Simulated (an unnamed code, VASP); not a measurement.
# Cross-check of TlI between VASP and the unnamed code

Aim: how closely do two programs agree when they are given the same cell, functional and k mesh?

Calculated with the unnamed code; plane waves, with VASP 6.6.1 beside it; single point at LDA.

The database entry behind the starting cell differs from later determinations by our own check (0.1 to 0.3 % short, probably kX units), so it need not match the best structure at ambient conditions.

## 1. Set-up

It takes space group Pm-3m (No. 221, cubic). The conventional cell has a = 4.198 Å, b = 4.198 Å, c = 4.198 Å, α = 90.00°, β = 90.00°, γ = 90.00°. Nearest to Tl lie 8 I at 3.64 Å. Nearest to I lie 8 Tl at 3.64 Å. Farther neighbours and most contacts between anions are not listed.

As a file:

```xyz
2
Lattice="4.1980 0.0000 0.0000 0.0000 4.1980 0.0000 0.0000 0.0000 4.1980" Properties=species:S:1:pos:R:3 pbc="T T T"
Tl    0.0000    0.0000    0.0000
I     2.0990    2.0990    2.0990
```

## 2. VASP: single point, LDA

With cell and atoms fixed, the geometry can't cause a difference; cores, projectors, grids and the points listed under the comparison can.

Lines of VASP's logs that name or quote its potential files are left out.

File INCAR:

```
SYSTEM = TlI
PREC = Accurate
ENCUT = 400
EDIFF = 1E-07
NELM = 100
ISMEAR = 0
SIGMA = 0.01
LREAL = .FALSE.
ALGO = Normal
GGA = CA
NBANDS = 16
LORBIT = 11
LWAVE = .FALSE.
LCHARG = .FALSE.
KPAR = 2
```

File POSCAR:

```
TlI
1.0
    4.1980000000      0.0000000000      0.0000000000
    0.0000000000      4.1980000000      0.0000000000
    0.0000000000      0.0000000000      4.1980000000
Tl I
1 1
Direct
    0.0000000000      0.0000000000      0.0000000000
    0.5000000000      0.5000000000      0.5000000000
```

File KPOINTS:

```
Automatic mesh
0
Gamma
5 5 5
0 0 0
```

Potentials, in the order of the species: Tl_d and I (PBE family, release 64).

Launch:

```console
mpirun -np 2 vasp_std
```

Numbers of over 12 decimals in the logs are rounded to 6 here.

The log of the run:

```text
[banner, memory and clock lines left out]
running    2 mpi-ranks, on    1 nodes
 distrk:  each k-point on    1 cores,    2 groups
 distr:  one band on    1 cores,    1 groups

 POSCAR found type information on POSCAR TlI
 POSCAR found :  2 types and       2 ions
|                                                                             |
|               ----> ADVICE to this user running VASP <----                  |
|                                                                             |
|     You enforced a specific xc type in the INCAR file but a different       |
|     [... a line on the potential file left out ...]
|     I HOPE YOU KNOW WHAT YOU ARE DOING!                                     |
|                                                                             |

 LDA part: xc-table for (Slater(with rela. corr.)+CA(PZ))
 , standard interpolation
 POSCAR, INCAR and KPOINTS ok, starting setup
 FFT: planning ... GRIDC
 FFT: planning ... GRID_SOFT
 FFT: planning ... GRID
 WAVECAR not read
 entering main loop
       N       E                     dE             d eps       ncg     rms          rms(c)
DAV:   1     0.746098532442E+02    0.74610E+02   -0.80449E+03   328   0.847E+02
DAV:   2    -0.379459984876E+01   -0.78404E+02   -0.76135E+02   408   0.186E+02
DAV:   3    -0.614853513028E+01   -0.23539E+01   -0.23515E+01   368   0.297E+01
DAV:   4    -0.617764017368E+01   -0.29105E-01   -0.29105E-01   488   0.354E+00
DAV:   5    -0.617792065604E+01   -0.28048E-03   -0.28048E-03   392   0.250E-01    0.237E+00
DAV:   6    -0.603524198593E+01    0.14268E+00   -0.23746E-01   328   0.299E+00    0.151E+00
DAV:   7    -0.601753195650E+01    0.17710E-01   -0.94097E-02   352   0.166E+00    0.797E-01
DAV:   8    -0.601696981667E+01    0.56214E-03   -0.11288E-02   344   0.716E-01    0.153E-01
DAV:   9    -0.601668390209E+01    0.28591E-03   -0.14293E-03   376   0.265E-01    0.484E-02
DAV:  10    -0.601669818953E+01   -0.14287E-04   -0.13823E-04   400   0.733E-02    0.205E-02
DAV:  11    -0.601669956099E+01   -0.13715E-05   -0.71170E-06   424   0.156E-02    0.721E-03
DAV:  12    -0.601669953441E+01    0.26579E-07   -0.15049E-06   368   0.515E-03    0.256E-03
DAV:  13    -0.601669951670E+01    0.17706E-07   -0.18793E-07   304   0.289E-03
   1 F= -.60166995E+01 E0= -.60166995E+01  d E =-.108630E-12
```

OUTCAR, selected parts (step 2):

```text
ion  position               nearest neighbor table
   1  0.000  0.000  0.000-   2 3.64   2 3.64   2 3.64   2 3.64   2 3.64   2 3.64   2 3.64   2 3.64

  LATTYP: Found a simple cubic cell.
 ALAT       =     4.1980000000

 Subroutine GETGRP returns: Found 48 space group operations
 (whereof 48 operations were pure point group operations)

The static configuration has the point symmetry O_h .

 Found     10 irreducible k-points:

   k-points           NKPTS =     10   k-points in BZ     NKDIM =     10   number of bands    NBANDS=     16

   dimension x,y,z NGX =    28 NGY =   28 NGZ =   28
   dimension x,y,z NGXF=    56 NGYF=   56 NGZF=   56

   ENCUT  =  400.0 eV  29.40 Ry    5.42 a.u.   6.85  6.85  6.85*2*pi/ulx,y,z

   NELECT =      20.0000    total number of electrons

 k-points in reciprocal lattice and weights: Automatic mesh
   0.00000000  0.00000000  0.00000000       0.008
   0.20000000  0.00000000  0.00000000       0.048
   0.40000000  0.00000000  0.00000000       0.048
   0.20000000  0.20000000  0.00000000       0.096
   0.40000000  0.20000000  0.00000000       0.192
   0.40000000  0.40000000  0.00000000       0.096
   0.20000000  0.20000000  0.20000000       0.064
   0.40000000  0.20000000  0.20000000       0.192
   0.40000000  0.40000000  0.20000000       0.192
   0.40000000  0.40000000  0.40000000       0.064

 average (electrostatic) potential at core
       1 -85.0744       2 -91.3262

 E-fermi :   3.0864

 k-point     1 :       0.0000    0.0000    0.0000
  band No.  band energies     occupation
    ...
      6      -7.0043      2.00000
      7      -1.4864      2.00000
      8       2.1048      2.00000
      9       2.1048      2.00000
     10       2.1048      2.00000
     11       8.7680      0.00000
     12       8.7680      0.00000
     13       9.4522      0.00000
     14       9.4522      0.00000
     15       9.4522      0.00000
    ...

 k-point     2 :       0.2000    0.0000    0.0000
  band No.  band energies     occupation
    ...
      6      -7.0032      2.00000
      7      -1.8668      2.00000
      8       2.2111      2.00000
      9       2.2985      2.00000
     10       2.2985      2.00000
     11       7.3352      0.00000
     12       8.8214      0.00000
     13       8.8214      0.00000
     14       8.9978      0.00000
     15      10.5335      0.00000
    ...

 k-point     3 :       0.4000    0.0000    0.0000
  band No.  band energies     occupation
    ...
      6      -7.0013      2.00000
      7      -2.4874      2.00000
      8       2.6670      2.00000
      9       2.6670      2.00000
     10       2.8029      2.00000
     11       5.2497      0.00000
     12       7.8457      0.00000
     13       7.8457      0.00000
     14       9.5587      0.00000
     15      12.1210      0.00000
    ...

  Total       -0.9744946     -0.9744946     -0.9744946      0.0000000      0.0000000     -0.0000000
  in kB      -21.1039005    -21.1039005    -21.1039005      0.0000000      0.0000000     -0.0000000
  external PRESSURE =     -21.1039005 kB  Pullay stress =       0.0000000 kB

  energy-cutoff  :      400.00
  volume of cell :       73.98
      direct lattice vectors                 reciprocal lattice vectors
     4.198000000  0.000000000  0.000000000     0.238208671  0.000000000  0.000000000
     0.000000000  4.198000000  0.000000000     0.000000000  0.238208671  0.000000000
     0.000000000  0.000000000  4.198000000     0.000000000  0.000000000  0.238208671

 POSITION                                       TOTAL-FORCE (eV/Angst)
 -----------------------------------------------------------------------------------
      0.00000      0.00000      0.00000         0.000000      0.000000      0.000000
      2.09900      2.09900      2.09900         0.000000      0.000000      0.000000
 -----------------------------------------------------------------------------------
    total drift:                               -0.000000      0.000000      0.000000

  FREE ENERGIE OF THE ION-ELECTRON SYSTEM (eV)
  ---------------------------------------------------
  free  energy   TOTEN  =        -6.0166995167 eV

  energy  without entropy=       -6.0166995167  energy(sigma->0) =       -6.01669952

 total charge
# of ion       s       p       d       tot
------------------------------------------
    1        1.284   0.153   9.658  11.096
    2        1.515   2.743   0.008   4.267
--------------------------------------------------
tot          2.800   2.896   9.666  15.362

[... 3 further parts left out ...]
```

The PAW data sets were made with PBE, though LDA sets exist; this is a small mismatch.

## 3. The unnamed code: single point, LDA

The unnamed code runs on its default PAW (the set named soft_2) files.

The same cell, functional (in two slightly different forms), mesh and smearing now go to the unnamed code, which takes its cutoff from its data sets.

File input.yaml:

```yaml
crystal:
  lattice:
    - [4.198, 0.0, 0.0]
    - [0.0, 4.198, 0.0]
    - [0.0, 0.0, 4.198]
  atoms:
    - { symbol: Tl, position: [0.0, 0.0, 0.0] }
    - { symbol: I, position: [0.5, 0.5, 0.5] }
hamiltonian:
  xc: lda
  pseudopotentials: { kind: paw }
kpoints:
  mp_grid: { grid: [5, 5, 5] }
scf:
  occupations: { method: gaussian, width: 0.01 }
  n_extra_bands: 4
output:
  forces: true
  stress: true
  eigenvalues: true
  write_density: true
  write_potential: true
  elf: true
  volumetric_format: npy
```

Launch:

```console
dft run input.yaml --threads 2 --pin off --max-ram 4608MiB --backend cpu --events-out ev --progress --plain --runs-dir out
```

The log of the run:

```text
scf.n_extra_bands = 4 over 15 filled bands (N_el = 30.0): the run solves 19 bands
Engine: dft, x86_64-unknown-linux-gnu
Pseudopotentials: kind: paw
Pseudopotential: Tl, paw, valence charge 13, recommended cutoff 420 eV (normal), Tl.paw
Pseudopotential: I, paw, valence charge 17, recommended cutoff 420 eV (normal), I.paw
Functional definition: SPW92
  exchange = slater_x
  correlation = pw_c
Crystal: 2 atoms, lattice volume = 73.982 Å³
Basis set: ecut = 420 eV, 1419 PW (Γ)
Bands: 19, of which v1, the nominal top of the filled ones, is band 15 counted from 1 (14 counted from 0)
Symmetry: 48 space group operations
Space group: Pm-3m (ITA 221), of the structure as read, at distance tolerance 4.2e-5 Å
k-points: 10 of 125
Non-local potential: Tl, projectors of the file, l = 0: 2, l = 1: 2, l = 2: 2, l = 3: 1
Non-local potential: I, projectors of the file, l = 0: 2, l = 1: 2, l = 2: 2, l = 3: 2
PAW form: soft (Blöchl's): semilocal exchange-correlation on the pseudo side does not see the compensation charge
PAW frozen core: Tl, regenerated for the run's functional, and the local potential with it (the file was generated under x = pbe(κ = 0.804, μ = 0.219515), c = pbe(β = 0.066725))
PAW frozen core: I, regenerated for the run's functional, and the local potential with it (the file was generated under x = pbe(κ = 0.804, μ = 0.219515), c = pbe(β = 0.066725))
PAW one-centre angular grid: Tl, 590 points (default); XC on 64 Gauss nodes
PAW one-centre angular grid: I, 590 points (default); XC on 64 Gauss nodes
Initial density: superposition of atomic densities (neutral atoms: chi_scale 0, normalization atom), corrected by the library's trained network
Initial wavefunctions: pseudopotential atomic-orbital guess
Functional: x = slater, c = lda
SCF iter   1: F=—  HF=-18503.470964 eV  |F-HF|=—  |Δ(HF+E_count)|=         —  Δρ=4.14e-3  dr2=1.10e-2  ethr=1.77e-3  ⟨swp⟩=7.0  Hψ=1020  notcnv=0
preconditioner: auto → Resta (q_TF=auto, 2.347 Å⁻¹)  ε∞=3.6  [insulator: Δε(μ)=1.958 eV  Ē_g=12.070 eV  σ=0.010 eV  W_gap=1.00  n_scr=18 (ndim 8)  ℏωp=19.3 eV  f_vac=0.000  D(μ)=0.00/eV (n_scr^D=0)  ε∞_Penn≈3.6]
SCF iter   2: F=—  HF=-18503.465765 eV  |F-HF|=—  |Δ(HF+E_count)|=   5.20e-3  Δρ=2.13e-3  dr2=2.79e-3  ethr=3.66e-5  ⟨swp⟩=2.0  Hψ=396  notcnv=0
SCF iter   3: F=—  HF=-18503.465078 eV  |F-HF|=—  |Δ(HF+E_count)|=   6.87e-4  Δρ=4.03e-4  dr2=1.22e-4  ethr=9.32e-6  ⟨swp⟩=3.0  Hψ=346  notcnv=0
SCF iter   4: F=—  HF=-18503.465026 eV  |F-HF|=—  |Δ(HF+E_count)|=   5.17e-5  Δρ=1.27e-4  dr2=1.78e-5  ethr=4.08e-7  ⟨swp⟩=2.0  Hψ=348  notcnv=0
SCF iter   5: F=—  HF=-18503.465020 eV  |F-HF|=—  |Δ(HF+E_count)|=   6.47e-6  Δρ=4.17e-5  dr2=1.71e-6  ethr=5.92e-8  ⟨swp⟩=1.6  Hψ=199  notcnv=0
SCF iter   6: F=-18503.465020 eV  HF=-18503.465020 eV  |F-HF|=8.90e-9  |Δ(HF+E_count)|=   1.21e-7  Δρ=6.86e-6  dr2=3.59e-8  ethr=3.33e-10  ⟨swp⟩=7.9  Hψ=1421  notcnv=0
SCF 1 converged in 6 iterations: F = -18503.465020 eV  dr2 = 3.59e-8
  greatest PAW one-centre occupation: 1.000 electrons in one spin orbital (limit 2), on the I atom at site 1 (counted from 0), in its partial waves of l = 2
SCF converged after 6 iterations
Free energy (F): -18503.465020 eV
Harris-Foulkes:  -18503.465020 eV  (|F-HF|=8.90e-9)
Internal energy: -18503.465020 eV  (E = F + TS)
E sigma→0 (E₀):  -18503.465020 eV
Fermi energy:    6.831792 eV
--- Per-component energies (eV) ---
  E_band       = -401.259330
  E_kinetic    = 520.511976
  E_local      = -2888.935096  (includes V_loc(G=0)·N_el)
  E_nonlocal   = 236.029628
  E_hartree    = 1346.661504
  E_xc         = -355.950510
  E_vxc        = -271.148788  (∫ρ·V_xc dr)
  E_paw        = -14525.819127  (= ΣΔE_a)
  E_vpaw       = -691.041091  (= ΣTr[D̂ρ^β])
  E_aug_tail   = 0.000100  (compensation charges beyond the density's cutoff)
  E_ewald      = -2836.603149
  E_core_change = 0.639654  (= ΣΔE_core)
  E_smearing   = -0.000000  (= −TS)
  E_closure    = -0.000000  (closes the sum)
  Σ components = -18503.465020   (vs F -18503.465020, Δ=0.00e0)
--- Forces (eV/Å), atoms counted from 1 ---
  atom   1  Tl     0.00000000    -0.00000000    -0.00000000
  atom   2  I      0.00000000    -0.00000000     0.00000000
  max |Σ_I F_I| component: 1.04e-28 eV/Å
--- Stress (GPa, compression-positive) ---
       -2.144922       0.000000       0.000000
        0.000000      -2.144922       0.000000
        0.000000       0.000000      -2.144922
  P = ⅓ Tr σ = -2.1449 GPa (-21.449 kbar)
--- Band table (eV; the first three rows and the last of 10) ---
  k-point 0: bands = [... 11 lower, 1.2757, 4.9065, 4.9065, 4.9065, 11.5997, 11.5997, 12.2413, 12.2413]
  k-point 1: bands = [... 11 lower, 0.9062, 5.0057, 5.0988, 5.0988, 10.1264, 11.6208, 11.6208, 11.8316]
  k-point 2: bands = [... 11 lower, 0.3005, 5.4640, 5.4640, 5.5849, 8.0432, 10.6553, 10.6553, 12.4015]
  k-point 9: bands = [... 11 lower, 1.9797, 4.0259, 4.0862, 4.0862, 7.8390, 7.8390, 8.6921, 16.5878]
```

Run time: 1.9 s. Hardware: 2 threads of AMD EPYC 7B13 (Zen 3), shared host; peak memory 0.37 GiB; 1.4 s of CPU time.

The run ends at a pressure of -2.14 GPa.

## 4. Differences

Known differences besides the PAW data sets themselves: the two LDA forms differ slightly; the data sets hold 30 valence electrons in the unnamed code (default PAW (the set named soft_2) files) and 20 in VASP; the cutoff is 420 eV in the unnamed code and 400 eV in VASP; the unnamed code makes its cores anew for this functional, VASP keeps those of its PBE data sets. Total energies have different zeros and are not compared.

The two programs side by side:

| quantity | unnamed code | VASP | difference |
| --- | --- | --- | --- |
| pressure (GPa) | -2.14 | -2.11 | -0.03 |
| gap on the k mesh (eV) | 2.014 | 1.987 | +0.027 |

The unnamed code's pressure holds a Pulay correction of 0.03 GPa; VASP's holds none.

## 5. Results

```
difference in gap on the k mesh (single point, LDA) : 0.027 eV
```

The difference in gap on the k mesh is 0.027 eV (single point, LDA), within the 0.08 eV picked in this series as the mark of a large difference. How closely two codes agree says nothing of how well the functional describes the real material.

[Lines on the potential files, build, host, timing and source positions are cut from VASP's logs without a mark.]

[Logs are printed without paths, hosts, clocks, repeated set-up lines and the standing remarks that a program may print on its own settings, such as how far it seeks lower states.]

[Hosts, paths, dates, database ids (printed as entryN), source tags and the programs' standing remarks are cut or masked in the printed files.]
